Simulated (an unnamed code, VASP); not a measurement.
## CdI2: VASP beside the unnamed code

Wanted: the spread between two codes on one cell, functional and k mesh. The cell is taken from a series of runs on this material, whose earlier steps may have relaxed, scaled, displaced or heated it; both programs get it as it stands.

Method: plane waves, with VASP 6.6.1 beside it; PBEsol, in the unnamed code.

## 1. Set-up

It takes space group P-3m1 (No. 164, trigonal). The conventional cell has a = 4.300 Å, b = 4.300 Å, c = 6.949 Å, α = 90.00°, β = 90.00°, γ = 120.00°. Nearest to I lie 3 Cd at 3.03 Å. Cd has 6 I at 3.03 Å nearest. Farther neighbours and most contacts between anions are not listed.

Coordinates:

```cif
data_structure
_symmetry_space_group_name_H-M 'P-3m1'
_symmetry_Int_Tables_number 164
_cell_length_a 4.2998
_cell_length_b 4.2998
_cell_length_c 6.9493
_cell_angle_alpha 90.000
_cell_angle_beta 90.000
_cell_angle_gamma 120.000
_cell_volume 111.27
loop_
_atom_site_label
_atom_site_type_symbol
_atom_site_symmetry_multiplicity
_atom_site_Wyckoff_symbol
_atom_site_fract_x
_atom_site_fract_y
_atom_site_fract_z
_atom_site_occupancy
I1 I 2 d 0.66667 0.33333 0.75080 1
Cd1 Cd 1 a 0.00000 0.00000 0.00000 1
```

## 2. The unnamed code: single point, PBEsol

The unnamed code runs on its default PAW (the set named soft_2) files.

A single point takes one fixed geometry, so differences don't come from the geometry; what else differs is listed under the comparison.

File input.yaml:

```yaml
crystal:
  lattice:
    - [4.2998485098, 0.0, 0.0]
    - [-2.1499242549, 3.723778042, 0.0]
    - [0.0, 0.0, 6.9492603508]
  atoms:
    - { symbol: I, position: [0.6666666667, 0.3333333333, 0.7508] }
    - { symbol: I, position: [0.3333333333, 0.6666666667, 0.2492] }
    - { symbol: Cd, position: [0.0, 0.0, 0.0] }
kpoints:
  mp_grid: { grid: [7, 7, 4] }
scf:
  occupations: { method: fixed }
hamiltonian:
  xc: pbesol
  pseudopotentials: { kind: paw }
output:
  optics:
    e_range: [0, 14]
    de: 0.05
    sigma: 0.1
    nscf_kmesh: { grid: [6, 6, 4] }
    bands: { spectra_wanted_up_to: 14 }
```

Command:

```console
dft run input.yaml --threads 4 --pin off --max-ram 8192MiB --backend cpu --events-out ev --progress --plain --runs-dir out
```

Numbers of over 12 decimals in the logs are rounded to 6 here.

Output:

```text
Engine: dft, x86_64-unknown-linux-gnu
Pseudopotentials: kind: paw
Pseudopotential: I, paw, valence charge 17, recommended cutoff 420 eV (normal), I.paw
Pseudopotential: Cd, paw, valence charge 20, recommended cutoff 420 eV (normal), Cd.paw
Functional definition: PBEsol
  exchange = pbesol_x
  correlation = pbesol_c
Crystal: 3 atoms, lattice volume = 111.269 Å³
Basis set: ecut = 420 eV, 2177 PW (Γ)
Bands: 33, of which v1, the nominal top of the filled ones, is band 27 counted from 1 (26 counted from 0)
Symmetry: 12 space group operations
Space group: P-3m1 (ITA 164), of the structure as read, at distance tolerance 4.8e-5 Å
k-points: 28 of 196
Non-local potential: I, projectors of the file, l = 0: 2, l = 1: 2, l = 2: 2, l = 3: 2
Non-local potential: Cd, projectors of the file, l = 0: 3, l = 1: 2, l = 2: 2, l = 3: 1
PAW form: soft (Blöchl's): semilocal exchange-correlation on the pseudo side does not see the compensation charge
PAW frozen core: I, regenerated for the run's functional, and the local potential with it (the file was generated under x = pbe(κ = 0.804, μ = 0.219515), c = pbe(β = 0.066725))
PAW frozen core: Cd, regenerated for the run's functional, and the local potential with it (the file was generated under x = pbe(κ = 0.804, μ = 0.219515), c = pbe(β = 0.066725))
PAW one-centre angular grid: I, 590 points (default); XC on 64 Gauss nodes
PAW one-centre angular grid: Cd, 590 points (default); XC on 64 Gauss nodes
Initial density: superposition of atomic densities (neutral atoms: chi_scale 0, normalization atom), corrected by the library's trained network
Initial wavefunctions: pseudopotential atomic-orbital guess
Functional: x = pbesol(κ = 0.804, μ = 0.123457), c = pbesol(β = 0.046)
SCF iter   1: F=—  HF=-23050.300411 eV  |F-HF|=—  |Δ(HF+E_count)|=         —  Δρ=3.05e-3  dr2=1.11e-2  ethr=1.77e-3  ⟨swp⟩=5.2  Hψ=3261  notcnv=0  defer=98
preconditioner: auto → Resta (q_TF=auto, 2.419 Å⁻¹)  ε∞=3.5  [insulator: Δε(μ)=2.233 eV  Ē_g=11.357 eV  n_scr=22 (ndim 8)  ℏωp=17.9 eV  f_vac=0.145  ε∞_Penn≈3.5]
SCF iter   2: F=—  HF=-23050.297266 eV  |F-HF|=—  |Δ(HF+E_count)|=   3.15e-3  Δρ=1.25e-3  dr2=2.52e-3  ethr=2.05e-5  ⟨swp⟩=2.4  Hψ=1541  notcnv=0  defer=112
SCF iter   3: F=—  HF=-23050.296980 eV  |F-HF|=—  |Δ(HF+E_count)|=   2.86e-4  Δρ=3.54e-4  dr2=1.40e-4  ethr=4.67e-6  ⟨swp⟩=2.2  Hψ=1244  notcnv=0  defer=112
SCF iter   4: F=—  HF=-23050.297005 eV  |F-HF|=—  |Δ(HF+E_count)|=   2.48e-5  Δρ=1.50e-4  dr2=2.11e-5  ethr=2.60e-7  ⟨swp⟩=2.1  Hψ=1242  notcnv=0  defer=112
SCF iter   5: F=—  HF=-23050.297006 eV  |F-HF|=—  |Δ(HF+E_count)|=   1.45e-6  Δρ=3.13e-5  dr2=1.62e-6  ethr=3.90e-8  ⟨swp⟩=2.0  Hψ=1208  notcnv=0  defer=94
SCF iter   6: F=—  HF=-23050.297022 eV  |F-HF|=—  |Δ(HF+E_count)|=   1.53e-5  Δρ=9.56e-6  dr2=1.25e-7  ethr=3.00e-9  ⟨swp⟩=2.0  Hψ=1250  notcnv=0  defer=85
SCF iter   7: F=—  HF=-23050.297022 eV  |F-HF|=—  |Δ(HF+E_count)|=   1.60e-7  Δρ=2.08e-6  dr2=8.46e-9  ethr=2.31e-10  ⟨swp⟩=2.0  Hψ=1250  notcnv=0  defer=85
SCF iter   8: F=—  HF=-23050.297022 eV  |F-HF|=—  |Δ(HF+E_count)|=   5.67e-9  Δρ=4.81e-7  dr2=4.55e-10  ethr=1.57e-11  ⟨swp⟩=2.0  Hψ=1249  notcnv=0  defer=85
SCF iter   9: F=—  HF=-23050.297022 eV  |F-HF|=—  |Δ(HF+E_count)|=  2.11e-10  Δρ=1.66e-7  dr2=4.11e-11  ethr=1.00e-12  ⟨swp⟩=2.5  Hψ=1365  notcnv=0  defer=85
SCF iter  10: F=-23050.297022 eV  HF=-23050.297022 eV  |F-HF|=1.46e-11  |Δ(HF+E_count)|=  1.46e-11  Δρ=4.21e-8  dr2=4.14e-12  ethr=1.00e-12  ⟨swp⟩=11.3  Hψ=4424  notcnv=0
SCF 1 converged in 10 iterations: F = -23050.297022 eV  dr2 = 4.14e-12
  greatest PAW one-centre occupation: 1.000 electrons in one spin orbital (limit 2), on the Cd atom at site 2 (counted from 0), in its partial waves of l = 0
NSCF: frozen V_eff on 24 k-points
output.optics: what the bands over the 59 summed would add to eps1, eps2 and the energy-loss function is held between a lower and an upper bound (7 Lanczos steps). eps1, eps2 and their loss function (loss_summed_bands) are given on every row as the summed bands alone make them. Along an axis, on a row where the two bounds hold the loss function to about 1 % of the greater of itself and 0.5 % of |1/eps|, its cell (loss_completed) is given, with the completed eps1 and eps2 that it is formed of (a cell that is left empty reads nan in the table and null in the record). The two bounds hold it so along every axis on all 281 rows up to 14.000 eV. [rest of the remark cut]
SCF converged after 10 iterations
Free energy (F): -23050.297022 eV
Harris-Foulkes:  -23050.297022 eV  (|F-HF|=1.46e-11)
Internal energy: -23050.297022 eV  (E = F + TS)
E sigma→0 (E₀):  -23050.297022 eV
Fermi energy:    5.591283 eV
--- Per-component energies (eV) ---
  E_band       = -1286.448162
  E_kinetic    = 881.440931
  E_local      = -8502.183628  (includes V_loc(G=0)·N_el)
  E_nonlocal   = -140.403206
  E_hartree    = 4162.435148
  E_xc         = -427.993015
  E_vxc        = -475.471254  (∫ρ·V_xc dr)
  E_paw        = -13487.641109  (= ΣΔE_a)
  E_vpaw       = -1374.701224  (= ΣTr[D̂ρ^β])
  E_aug_tail   = 0.000060  (compensation charges beyond the density's cutoff)
  E_ewald      = -5537.118446
  E_core_change = 1.166244  (= ΣΔE_core)
  E_smearing   = -0.000000  (= −TS)
  E_closure    = 0.000000  (closes the sum)
  Σ components = -23050.297022   (vs F -23050.297022, Δ=0.00e0)
--- Band table (eV; the first three rows and the last of 28) ---
  k-point 0: bands = [... 23 lower, 5.3048, 5.4396, 5.4396, 5.4681, 7.8413, 9.9438, 11.8461, 11.8461, ... 2 higher]
  k-point 1: bands = [... 23 lower, 5.2325, 5.2325, 5.5222, 5.5222, 8.4374, 9.9631, 11.7457, 11.7457, ... 2 higher]
  k-point 2: bands = [... 23 lower, 5.1887, 5.1887, 5.5765, 5.5765, 8.9547, 9.9493, 11.6538, 11.6538, ... 2 higher]
  k-point 27: bands = [... 23 lower, 3.2207, 3.6607, 5.2646, 5.3470, 8.7950, 11.0002, 11.2218, 12.6341, ... 2 higher]
```

Run time: 83 s. Hardware: 4 threads of Intel Xeon at 2.50GHz (Skylake/Cascade Lake), shared host; peak memory 1.1 GiB.

In the SCF lines HF is the Harris–Foulkes energy and dr2 the Hartree energy of the density residual, in eV; the loop may stop once dr2 is under the threshold and the program's other checks hold. Hψ counts applications of the Hamiltonian.

## 3. VASP: single point, PBEsol

The same cell, functional and mesh now go to VASP, with its own data sets.

Lines of VASP's logs that name or quote its potential files are left out.

File INCAR:

```
ALGO     = Normal         # electronic algorithm
EDIFF    = 1E-6           # SCF threshold, eV
ENCUT    = 520            # plane-wave cutoff, eV
GGA      = PS             # functional
ISIF     = 2              # what is computed and relaxed
ISMEAR   = 0              # smearing method
LASPH    = T              # aspherical terms in the spheres
LCHARG   = T              # write CHGCAR
LELF     = T              # ELF
LREAL    = F              # projectors in reciprocal space
LVHAR    = T            
LWAVE    = F              # write WAVECAR
NBANDS   = 20             # bands
NELM     = 100            # most SCF steps
PREC     = Accurate       # precision mode
SIGMA    = 0.01           # smearing width, eV
```

File POSCAR:

```
CdI2
1.0
    4.2998485098      0.0000000000      0.0000000000
   -2.1499242549      3.7237780420      0.0000000000
    0.0000000000      0.0000000000      6.9492603508
I Cd
2 1
Direct
    0.6666666667      0.3333333333      0.7508000000
    0.3333333333      0.6666666667      0.2492000000
    0.0000000000      0.0000000000      0.0000000000
```

File KPOINTS:

```
k-points
0
Gamma
  7 7 4
```

Potentials, in the order of the species: I and Cd (PBE family, release 64).

Command:

```console
mpirun -np 1 vasp_std > vasp.out
```

Output:

```text
[banner, memory and clock lines left out]
POSCAR found type information on POSCAR I Cd
 POSCAR found :  2 types and       3 ions
|                                                                             |
|                                                                             |
|     You enforced a specific xc type in the INCAR file but a different       |
|     [... a line on the potential file left out ...]
|     I HOPE YOU KNOW WHAT YOU ARE DOING!                                     |
|                                                                             |

 LDA part: xc-table for (Slater+PW92), standard interpolation
 POSCAR, INCAR and KPOINTS ok, starting setup
 FFT: planning ... GRIDC
 FFT: planning ... GRID_SOFT
 FFT: planning ... GRID
 WAVECAR not read
 entering main loop
N       E                     dE             d eps       ncg     rms          rms(c)
DAV:   1     0.160256341768E+03    0.16026E+03   -0.11583E+04  1120   0.112E+03
DAV:   2     0.333050327093E+01   -0.15693E+03   -0.15176E+03  1328   0.245E+02
DAV:   3    -0.653900944076E+01   -0.98695E+01   -0.98334E+01  1352   0.616E+01
DAV:   4    -0.670190051958E+01   -0.16289E+00   -0.16287E+00  1468   0.748E+00
DAV:   5    -0.670402811164E+01   -0.21276E-02   -0.21276E-02  1372   0.823E-01    0.575E+00
DAV:   6    -0.638018863724E+01    0.32384E+00   -0.62402E-01  1172   0.816E+00    0.488E+00
DAV:   7    -0.635316965472E+01    0.27019E-01   -0.16302E-01  1252   0.245E+00    0.223E+00
DAV:   8    -0.635148714336E+01    0.16825E-02   -0.20396E-02  1236   0.152E+00    0.326E-01
DAV:   9    -0.635125828972E+01    0.22885E-03   -0.25762E-03  1252   0.528E-01    0.978E-02
DAV:  10    -0.635123560486E+01    0.22685E-04   -0.30475E-04  1272   0.177E-01    0.409E-02
DAV:  11    -0.635124290174E+01   -0.72969E-05   -0.30914E-05  1280   0.414E-02    0.203E-02
DAV:  12    -0.635124248831E+01    0.41343E-06   -0.21521E-06  1044   0.113E-02
   1 F= -.63512425E+01 E0= -.63512425E+01  d E =-.107491E-11
```

OUTCAR, selected parts (step 3):

```text
 ion  position               nearest neighbor table
   1  0.667  0.333  0.751-   3 3.03   3 3.03   3 3.03
   2  0.333  0.667  0.249-   3 3.03   3 3.03   3 3.03
   3  0.000  0.000  0.000-   1 3.03   2 3.03   1 3.03   2 3.03   1 3.03   2 3.03

----------------------------------------------------------------------------------------

  volume of cell :     111.2693

  direct lattice vectors                    reciprocal lattice vectors
     4.299848510  0.000000000  0.000000000     0.232566333  0.134272235  0.000000000
    -2.149924255  3.723778042  0.000000000     0.000000000  0.268544470  0.000000000
     0.000000000  0.000000000  6.949260351     0.000000000  0.000000000  0.143900207

 Following reciprocal coordinates:
            Coordinates               Weight
  0.000000  0.000000  0.000000      1.000000
  0.142857  0.000000  0.000000      6.000000
  0.285714  0.000000  0.000000      6.000000
  0.428571  0.000000  0.000000      6.000000
  0.142857  0.142857  0.000000      6.000000
  0.285714  0.142857  0.000000     12.000000
  0.428571  0.142857  0.000000      6.000000
  0.285714  0.285714  0.000000      6.000000
  0.000000  0.000000  0.250000      2.000000
  0.142857  0.000000  0.250000      6.000000
  0.000000  0.142857  0.250000      6.000000
  0.285714  0.000000  0.250000      6.000000
  0.000000  0.285714  0.250000      6.000000
  0.428571  0.000000  0.250000      6.000000
  0.000000  0.428571  0.250000      6.000000
  0.142857  0.142857  0.250000     12.000000
  0.285714  0.142857  0.250000     12.000000
 -0.142857  0.428571  0.250000     12.000000
  0.428571  0.142857  0.250000     12.000000
  0.285714  0.285714  0.250000     12.000000
  0.000000  0.000000  0.500000      1.000000
  0.142857  0.000000  0.500000      6.000000
  0.285714  0.000000  0.500000      6.000000
  0.428571  0.000000  0.500000      6.000000
 [... further k-points ...]
   k-points           NKPTS =     28   k-points in BZ     NKDIM =     28   number of bands    NBANDS=     20
[...]
17       7.9527      0.00000
     18       8.2507      0.00000
     19      10.5019      0.00000
     20      11.4252      0.00000

 k-point    15 :       0.0000    0.4286    0.2500
  band No.  band energies     occupation
      1      -9.9037      2.00000
      2      -9.7590      2.00000
      3      -5.8977      2.00000
      4      -5.8342      2.00000
      5      -5.7444      2.00000
      6      -5.6985      2.00000
      7      -5.6332      2.00000
      8      -2.2230      2.00000
      9      -1.1194      2.00000
     10       0.0302      2.00000
     11       0.2378      2.00000
     12       0.9679      2.00000
     13       1.2732      2.00000
     14       3.8370      0.00000
     15       6.5489      0.00000
     16       8.0853      0.00000
     17       8.1761      0.00000
     18       8.3276      0.00000
     19       9.9113      0.00000
     20      11.2043      0.00000

 k-point    16 :       0.1429    0.1429    0.2500
  band No.  band energies     occupation
      1     -10.1426      2.00000
      2      -9.8243      2.00000
      3      -5.9008      2.00000
      4      -5.8336      2.00000
      5      -5.7797      2.00000
      6      -5.7525      2.00000
      7      -5.7353      2.00000
      8      -1.8029      2.00000
      9      -0.2652      2.00000
     10       0.0630      2.00000
     11       0.6689      2.00000
     12       1.0502      2.00000
     13       1.3693      2.00000
     14       4.7326      0.00000
     15       7.1164      0.00000
     16       7.3954      0.00000
     17       8.2586      0.00000
     18       8.5372      0.00000
     19       9.6001      0.00000
     20      10.0012      0.00000

 k-point    17 :       0.2857    0.1429    0.2500
  band No.  band energies     occupation
      1      -9.9223      2.00000
      2      -9.7976      2.00000
      3      -5.8789      2.00000
      4      -5.8087      2.00000
      5      -5.7501      2.00000
      6      -5.7139      2.00000
      7      -5.6819      2.00000
      8      -1.9487      2.00000
      9      -1.0828      2.00000
     10      -0.0651      2.00000
     11       0.0228      2.00000
     12       0.9324      2.00000
     13       1.3363      2.00000
     14       4.5542      0.00000
     15       6.7774      0.00000
     16       7.9421      0.00000
     17       8.0569      0.00000
     18       8.3231      0.00000
     19       9.7766      0.00000
     20      10.8028      0.00000

 [... further k-points ...]

------------------------ aborting loop because EDIFF is reached ----------------------------------------

  FORCE on cell =-STRESS in cart. coord.  units (eV):
  Direction    XX          YY          ZZ          XY          YZ          ZX
  --------------------------------------------------------------------------------------
  augment   -41.81546   -41.81544   -42.14102     0.00002    -0.00000     0.00000
  -------------------------------------------------------------------------------------
  Total       -1.0663242     -1.0663242     -0.9243809      0.0000000     -0.0000000      0.0000000
  in kB      -15.3540985    -15.3540985    -13.3102437      0.0000000     -0.0000000      0.0000000
  external PRESSURE =     -14.6728136 kB  Pullay stress =       0.0000000 kB

 VOLUME and BASIS-vectors are now :
 -----------------------------------------------------------------------------
  energy-cutoff  :      520.00
  volume of cell :      111.27
      direct lattice vectors                 reciprocal lattice vectors
     4.299848510  0.000000000  0.000000000     0.232566333  0.134272235  0.000000000
    -2.149924255  3.723778042  0.000000000     0.000000000  0.268544470  0.000000000
     0.000000000  0.000000000  6.949260351     0.000000000  0.000000000  0.143900207

 POSITION                                       TOTAL-FORCE (eV/Angst)
 -----------------------------------------------------------------------------------
      2.14992      1.24126      5.21750         0.000000      0.000000      0.272216
     -0.00000      2.48252      1.73176        -0.000000     -0.000000     -0.272216
      0.00000      0.00000      0.00000         0.000000      0.000000     -0.000000
 -----------------------------------------------------------------------------------
    total drift:                                0.000000     -0.000000      0.000000

  FREE ENERGIE OF THE ION-ELECTRON SYSTEM (eV)
  ---------------------------------------------------
  free  energy   TOTEN  =        -6.3512424883 eV

  energy  without entropy=       -6.3512424883  energy(sigma->0) =       -6.35124249

[... 7 further parts left out ...]
```

The run ends at a pressure of -1.47 GPa, with forces up to 0.27 eV/Å.

## 4. Comparison

Known differences besides the potentials themselves: fixed occupations in the unnamed code, narrow Gaussian smearing in VASP; the data sets hold 54 valence electrons in the unnamed code (on its default PAW (the set named soft_2) files) and 26 in VASP; the cutoff is 420 eV in the unnamed code and 520 eV in VASP; the unnamed code makes its cores anew for this functional, VASP keeps those of its PBE data sets. Total energies have different zeros and are not compared.

Compared:

| quantity | unnamed code | VASP | difference |
| --- | --- | --- | --- |
| gap on the k mesh (eV) | 2.250 | 2.241 | +0.009 |

A gap on the mesh is an upper bound, since the band edges may lie between its points.

## 5. Results

```
difference in gap on the k mesh (single point, PBEsol) : 0.0093 eV
```

What this shows: The difference in gap on the k mesh is 0.0093 eV (single point, PBEsol), within the 0.08 eV picked in this series as the mark of a large difference. The data sets hold unlike numbers of valence electrons (54 in the unnamed code and 26 in VASP), so part of the differences may come from the potentials. How closely two codes agree says nothing of how well the functional describes the real material.

[Lines on the potential files, build, host, timing and source positions are cut from VASP's logs without a mark.]

[Logs are printed without paths, hosts, clocks, repeated set-up lines and the standing remarks that a program may print on its own settings, such as how far it seeks lower states.]

[Hosts, paths, dates, database ids (printed as entryN), source tags and the programs' standing remarks are cut or masked in the printed files.]

[VASP runs that did not converge can be left out without a line of their own.]
